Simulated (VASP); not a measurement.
# Si (Ia-3) in VASP: further runs

Si is run at these levels: PBE; tasks: single point.

Program: VASP 6.6.1. These are calculated values, not measurements. Logs are shortened: lines on timing, memory, paths and dates and some standing lists are left out, and cuts for length are marked.

**1. The cell of the first run**

It takes space group Ia-3 (No. 206, cubic). Conventional cell: a = 6.622 Å, b = 6.622 Å, c = 6.622 Å, α = 90.00°, β = 90.00°, γ = 90.00°. Within 3.1 Å of Si (site symmetry 3) lie 4 Si at 2.36 to 2.38 Å.

**2. Single point, PBE**

Contents of INCAR:

```
SYSTEM = Si
  PREC = Accurate
  ENCUT = 520
  EDIFF = 1E-6
  ISMEAR = 1
  SIGMA = 0.05
  LREAL = .FALSE.
  LASPH = .TRUE.
  NELM = 60
  ALGO = Normal
  ISIF = 2
  LWAVE = .FALSE.
  LCHARG = .TRUE.
  GGA = PE
  LELF = .TRUE.
  LVHAR = .TRUE.
  NBANDS = 26
```

Contents of KPOINTS:

```
Automatic mesh
0
G
  8 8 8
  0 0 0
```

Contents of POSCAR:

```
Si
1.0
   -3.3109000000      3.3109000000      3.3109000000
    3.3109000000     -3.3109000000      3.3109000000
    3.3109000000      3.3109000000     -3.3109000000
Si
8
Direct
    0.2060000000      0.2060000000      0.2060000000
    0.5000000000      0.0000000000      0.2940000000
    0.2940000000      0.5000000000      0.0000000000
    0.0000000000      0.2940000000      0.5000000000
    0.7940000000      0.7940000000      0.7940000000
    0.5000000000      0.0000000000      0.7060000000
    0.7060000000      0.5000000000      0.0000000000
    0.0000000000      0.7060000000      0.5000000000
```

Potentials or basis: VASP PAW PBE potentials, release 64 (Si).

Started as:

```sh
> cat potpaw_PBE.64/Si/POTCAR > POTCAR
> mpirun -np 1 vasp_std > vasp.out
```

OUTCAR:

```text
SYSTEM = Si
   PREC = Accurate
   ENCUT = 520
   EDIFF = 1E-6
   ISMEAR = 1
   LREAL = .FALSE.
   LASPH = .TRUE.
   NELM = 60
   ISIF = 2
   GGA = PE

 ion  position               nearest neighbor table
   1  0.206  0.206  0.206-   5 2.36   3 2.38   4 2.38   2 2.38
   2  0.500  0.000  0.294-   6 2.36   4 2.38   1 2.38   3 2.38
   3  0.294  0.500  0.000-   7 2.36   2 2.38   1 2.38   4 2.38
   4  0.000  0.294  0.500-   8 2.36   2 2.38   1 2.38   3 2.38
   5  0.794  0.794  0.794-   1 2.36   6 2.38   7 2.38   8 2.38
   6  0.500  0.000  0.706-   2 2.36   8 2.38   7 2.38   5 2.38
   7  0.706  0.500  0.000-   3 2.36   5 2.38   8 2.38   6 2.38
   8  0.000  0.706  0.500-   4 2.36   6 2.38   5 2.38   7 2.38

  LATTYP: Found a body centered cubic cell.
 ALAT       =     6.6218000000

  Lattice vectors:

 A1 = (  -3.3109000000,   3.3109000000,   3.3109000000)
 A2 = (   3.3109000000,  -3.3109000000,   3.3109000000)
 A3 = (   3.3109000000,   3.3109000000,  -3.3109000000)

Analysis of symmetry for initial positions (statically):
=====================================================================
 Subroutine PRICEL returns:
 Original cell was already a primitive cell.

 Routine SETGRP: Setting up the symmetry group for a
 body centered cubic supercell.

 Subroutine GETGRP returns: Found 24 space group operations
 (whereof  6 operations were pure point group operations)
 out of a pool of 48 trial point group operations.

The static configuration has the point symmetry S_6 .
 The point group associated with its full space group is T_h .

Analysis of symmetry for dynamics (positions and initial velocities):
=====================================================================
 Subroutine PRICEL returns:
 Original cell was already a primitive cell.

 Routine SETGRP: Setting up the symmetry group for a
 body centered cubic supercell.

 Subroutine GETGRP returns: Found 24 space group operations
 (whereof  6 operations were pure point group operations)
 out of a pool of 48 trial point group operations.

The dynamic configuration has the point symmetry S_6 .
 The point group associated with its full space group is T_h .

 Subroutine INISYM returns: Found 24 space group operations
 (whereof  6 operations are pure point group operations),
 and found     1 'primitive' translations

----------------------------------------------------------------------------------------

                                     Primitive cell

  volume of cell :     145.1771

  direct lattice vectors                    reciprocal lattice vectors
    -3.310900000  3.310900000  3.310900000     0.000000000  0.151016340  0.151016340
     3.310900000 -3.310900000  3.310900000     0.151016340  0.000000000  0.151016340
     3.310900000  3.310900000 -3.310900000     0.151016340  0.151016340  0.000000000

  length of vectors
     5.734647019  5.734647019  5.734647019     0.213569356  0.213569356  0.213569356

  position of ions in fractional coordinates (direct lattice)
     0.206000000  0.206000000  0.206000000
     0.500000000  0.000000000  0.294000000
     0.294000000  0.500000000  0.000000000
     0.000000000  0.294000000  0.500000000
     0.794000000  0.794000000  0.794000000
     0.500000000  0.000000000  0.706000000
     0.706000000  0.500000000  0.000000000
     0.000000000  0.706000000  0.500000000

  ion indices of the primitive-cell ions
   primitive index   ion index
                 1           1
                 2           2
                 3           3
                 4           4
                 5           5
                 6           6
                 7           7
                 8           8

----------------------------------------------------------------------------------------

 KPOINTS: Automatic mesh

Automatic generation of k-mesh.
 Grid dimensions read from file:
 generate k-points for:    8    8    8

 Generating k-lattice:

  Cartesian coordinates                     Fractional coordinates (reciprocal lattice)
     0.000000000  0.018877042  0.018877042     0.125000000  0.000000000  0.000000000
     0.018877042  0.000000000  0.018877042     0.000000000  0.125000000  0.000000000
     0.018877042  0.018877042  0.000000000     0.000000000  0.000000000  0.125000000

  Length of vectors
     0.026696170  0.026696170  0.026696170

  Shift w.r.t. Gamma in fractional coordinates (k-lattice)
     0.000000000  0.000000000  0.000000000

 Subroutine IBZKPT returns following result:
 ===========================================

 Found     35 irreducible k-points:

 Following reciprocal coordinates:
            Coordinates               Weight
  0.000000  0.000000  0.000000      1.000000
  0.125000  0.000000  0.000000     12.000000
  0.250000  0.000000  0.000000     12.000000
  0.375000  0.000000  0.000000     12.000000
  0.500000  0.000000  0.000000      6.000000
  0.125000  0.125000  0.000000     24.000000
[... 16 lines left out ...]
  0.500000  0.500000  0.125000     12.000000
 -0.375000  0.500000  0.125000     24.000000
 [... further k-points ...]
   k-points           NKPTS =     35   k-points in BZ     NKDIM =     35   number of bands    NBANDS=     26
   number of dos      NEDOS =    301   number of ions     NIONS =      8
   total plane-waves  NPLWV = 110592
   dimension x,y,z NGX =    48 NGY =   48 NGZ =   48
   dimension x,y,z NGXF=    96 NGYF=   96 NGZF=   96
   ions per type =               8
   NGX,Y,Z   is equivalent  to a cutoff of  13.92, 13.92, 13.92 a.u.
   NGXF,Y,Z  is equivalent  to a cutoff of  27.83, 27.83, 27.83 a.u.
 SYSTEM =  Si
   PREC   = accura    normal or accurate (medium, high low for compatibility)
   ISTART =      0    job   : 0-new  1-cont  2-samecut
   ICHARG =      2    charge: 1-file 2-atom 10-const
   ISPIN  =      1    spin polarized calculation?
   LNONCOLLINEAR =      F non collinear calculations
   LSORBIT =      F    spin-orbit coupling
   LASPH  =      T    aspherical Exc in radial PAW
   ENCUT  =  520.0 eV  38.22 Ry    6.18 a.u.  10.66 10.66 10.66*2*pi/ulx,y,z
   NELM   =     60;   NELMIN=  2; NELMDL= -5     # of ELM steps
   EDIFF  = 0.1E-05   stopping-criterion for ELM
   LREAL  =      F    real-space projection
   EDIFFG = 0.1E-04   stopping-criterion for IOM
   NSW    =      0    number of steps for IOM
   IBRION =     -1    ionic relax: 0-MD 1-quasi-New 2-CG
   NFREE  =      0    steps in history (QN), initial steepest desc. (CG)
   ISIF   =      2    stress and relaxation
   ISYM   =      2    0-nonsym 1-usesym 2-fastsym
   POTIM  = 0.5000    time-step for ionic-motion
   TEBEG  =    0.0;   TEEND  =   0.0 temperature during run
   PSTRESS=    0.0 pullay stress
   NELECT =      32.0000    total number of electrons
   NUPDOWN=      -1.0000    fix difference up-down
   EMIN   =  10.00;   EMAX   =-10.00  energy-range for DOS
   EFERMI =   0.00;   METHOD = LEGACY
   ISMEAR =     1;   SIGMA  =   0.05  broadening in eV -4-tet -1-fermi 0-gaus
   EFERMI_NEDOS =   21; number of points for ismear=-14 and -15
   IALGO  =     38    algorithm
   IMIX   =      4    mixing-type and parameters
     AMIX     =   0.40;   BMIX     =  1.00
     AMIX_MAG =   1.60;   BMIX_MAG =  1.00
  volume/ion in A,a.u.               =      18.15       122.46
  Fermi-wavevector in a.u.,A,eV,Ry     =   0.988915  1.868778 13.305844  0.977952
  Thomas-Fermi vector in A             =   2.120476
   LORBIT       =      0    0 simple, 1 ext, 2 COOP (PROOUT), +10 PAW based schemes
   GGA     = PE    functional components
   LHFCALC =     F    Hartree Fock is set to
   AEXX    =    0.0000 exact exchange contribution
   IVDW    =     0    specifies the selected vdW correction
   LEPSILON=     F    determine dielectric tensor
   LRPA    =     F    only Hartree local field effects (RPA)
 non-spin polarized calculation
 Methfessel and Paxton  Order N= 1 SIGMA  =   0.05
  energy-cutoff  :      520.00
  volume of cell :      145.18
 maximum number of plane-waves:      3945
 NGX is ok and might be reduce to    48
   NGX = 21   NGY = 21   NGZ = 21

 number of electron      31.9999998 magnetization

 Free energy of the ion-electron system (eV)
  ---------------------------------------------------
  ext. energy  EPLUGINS =         0.00000000
  ---------------------------------------------------
  free energy    TOTEN  =       -42.11178709 eV

  energy without entropy =      -42.11149201  energy(sigma->0) =      -42.11168873

 E-fermi :   7.2028     XC(G=0): -10.0010

 val. band max:        7.1809483295   @ k =   0.5000   0.5000   0.3750
 cond. band min:       7.2150628867   @ k =   0.5000   0.5000   0.3750
 fundamental gap:      0.0341145572
 Fermi energy:         7.2028384075

 k-point     1 :       0.0000    0.0000    0.0000
  band No.  band energies     occupation
      1      -5.5417      2.00000
      2      -1.1985      2.00000
      3      -0.7424      2.00000
      4      -0.7424      2.00000
      5      -0.7424      2.00000
      6       0.7067      2.00000
[... 18 lines left out ...]
     25      12.5378      0.00000
     26      13.0005      0.00000

 k-point     2 :       0.1250    0.0000    0.0000
  band No.  band energies     occupation
      1      -5.4451      2.00000
      2      -1.4963      2.00000
      3      -1.1447      2.00000
      4      -0.9863      2.00000
      5      -0.5802      2.00000
      6       0.5545      2.00000
[... 18 lines left out ...]
     25      12.5054      0.00000
     26      12.6783      0.00000

 k-point     3 :       0.2500    0.0000    0.0000
  band No.  band energies     occupation
      1      -5.1568      2.00000
      2      -2.3019      2.00000
      3      -1.5428      2.00000
      4      -1.3674      2.00000
      5      -0.4025      2.00000
      6       0.2576      2.00000
[... 18 lines left out ...]
     25      11.9990      0.00000
     26      12.3229      0.00000

 k-point     4 :       0.3750    0.0000    0.0000
  band No.  band energies     occupation
      1      -4.6811      2.00000
      2      -3.2171      2.00000
      3      -1.7351      2.00000
      4      -1.6456      2.00000
      5      -0.2956      2.00000
      6      -0.0070      2.00000
[... 18 lines left out ...]
     25      11.9206      0.00000
     26      12.0303      0.00000

 k-point     5 :       0.5000    0.0000    0.0000
  band No.  band energies     occupation
      1      -4.0278      2.00000
      2      -4.0278      2.00000
      3      -1.7708      2.00000
      4      -1.7708      2.00000
      5      -0.1858      2.00000
      6      -0.1858      2.00000
[... 18 lines left out ...]
     25      11.8485      0.00000
     26      11.8485      0.00000

 k-point     6 :       0.1250    0.1250    0.0000
  band No.  band energies     occupation
      1      -5.2527      2.00000
      2      -1.8884      2.00000
      3      -1.7178      2.00000
      4      -1.2786      2.00000
      5      -0.3776      2.00000
      6       0.4789      2.00000
[... 427 lines left out ...]
 k-point    21 :       0.1250   -0.1250    0.3750
  band No.  band energies     occupation
      1      -4.5887      2.00000
      2      -3.1396      2.00000
      3      -2.2293      2.00000
      4      -1.2890      2.00000
      5      -0.4321      2.00000
      6      -0.1566      2.00000
[... 18 lines left out ...]
     25      11.5297      0.00000
     26      11.9578      0.00000

 k-point    22 :      -0.2500    0.3750    0.1250
  band No.  band energies     occupation
      1      -4.6833      2.00000
      2      -2.6410      2.00000
      3      -2.5720      2.00000
      4      -1.2292      2.00000
      5      -0.7069      2.00000
      6       0.1757      2.00000
[... 18 lines left out ...]
     25      11.3712      0.00000
     26      11.8089      0.00000

 k-point    23 :       0.5000    0.5000    0.1250
  band No.  band energies     occupation
      1      -3.9414      2.00000
      2      -3.9399      2.00000
      3      -2.2889      2.00000
      4      -1.4165      2.00000
      5      -0.3698      2.00000
      6      -0.0672      2.00000
[... 18 lines left out ...]
     25      11.1457      0.00000
     26      11.2203      0.00000

 k-point    24 :      -0.3750    0.5000    0.1250
  band No.  band energies     occupation
      1      -4.1264      2.00000
      2      -3.4158      2.00000
      3      -2.7759      2.00000
      4      -1.2977      2.00000
      5      -0.5207      2.00000
      6       0.0385      2.00000
[... 18 lines left out ...]
     25      11.1946      0.00000
     26      11.7850      0.00000

 [... further k-points ...]
[... 5 lines left out ...]
  --------------------------------------------------------------------------------------
  -------------------------------------------------------------------------------------
  Total        0.8057294      0.8057294      0.8057294     -0.0000000      0.0000000     -0.0000000
  in kB        8.8920438      8.8920438      8.8920438     -0.0000000      0.0000000     -0.0000000
  external PRESSURE =       8.8920438 kB  Pullay stress =       0.0000000 kB

 VOLUME and BASIS-vectors are now :
 -----------------------------------------------------------------------------
  energy-cutoff  :      520.00
  volume of cell :      145.18
      direct lattice vectors                 reciprocal lattice vectors
    -3.310900000  3.310900000  3.310900000     0.000000000  0.151016340  0.151016340
     3.310900000 -3.310900000  3.310900000     0.151016340  0.000000000  0.151016340
     3.310900000  3.310900000 -3.310900000     0.151016340  0.151016340  0.000000000

 POSITION                                       TOTAL-FORCE (eV/Angst)
 -----------------------------------------------------------------------------------
      0.68205      0.68205      0.68205        -0.112828     -0.112828     -0.112828
     -0.68205      2.62885      0.68205         0.112828      0.112828     -0.112828
      0.68205     -0.68205      2.62885        -0.112828      0.112828      0.112828
      2.62885      0.68205     -0.68205         0.112828     -0.112828      0.112828
      2.62885      2.62885      2.62885         0.112828      0.112828      0.112828
      0.68205      3.99295     -0.68205        -0.112828     -0.112828      0.112828
     -0.68205      0.68205      3.99295         0.112828     -0.112828     -0.112828
      3.99295     -0.68205      0.68205        -0.112828      0.112828     -0.112828
 -----------------------------------------------------------------------------------
    total drift:                               -0.000000     -0.000000      0.000000

  FREE ENERGIE OF THE ION-ELECTRON SYSTEM (eV)
  ---------------------------------------------------
  free  energy   TOTEN  =       -42.1117870940 eV

  energy  without entropy=      -42.1114920092  energy(sigma->0) =      -42.11168873
```

Run time: 78 s. Hardware: 1 thread of Intel Xeon 6975P-C (Granite Rapids), shared host; peak memory 0.35 GiB.

What came out:

```
Free energy            : -42.1118 eV
Pressure               : 0.9 GPa
Largest force          : 0.195 eV/Å
Band gap on the k mesh : zero (bands 16 and 17 overlap by 0.21 eV)
```

Forces in eV/Å, atoms in the order of the input:
```
Si  -0.113 -0.113 -0.113
Si   0.113  0.113 -0.113
Si  -0.113  0.113  0.113
Si   0.113 -0.113  0.113
Si   0.113  0.113  0.113
Si  -0.113 -0.113  0.113
Si   0.113 -0.113 -0.113
Si  -0.113  0.113 -0.113
```

Caveat: semilocal functionals underestimate gaps, so a narrow gap can read as zero.

(Continued in part 2 of 2.)
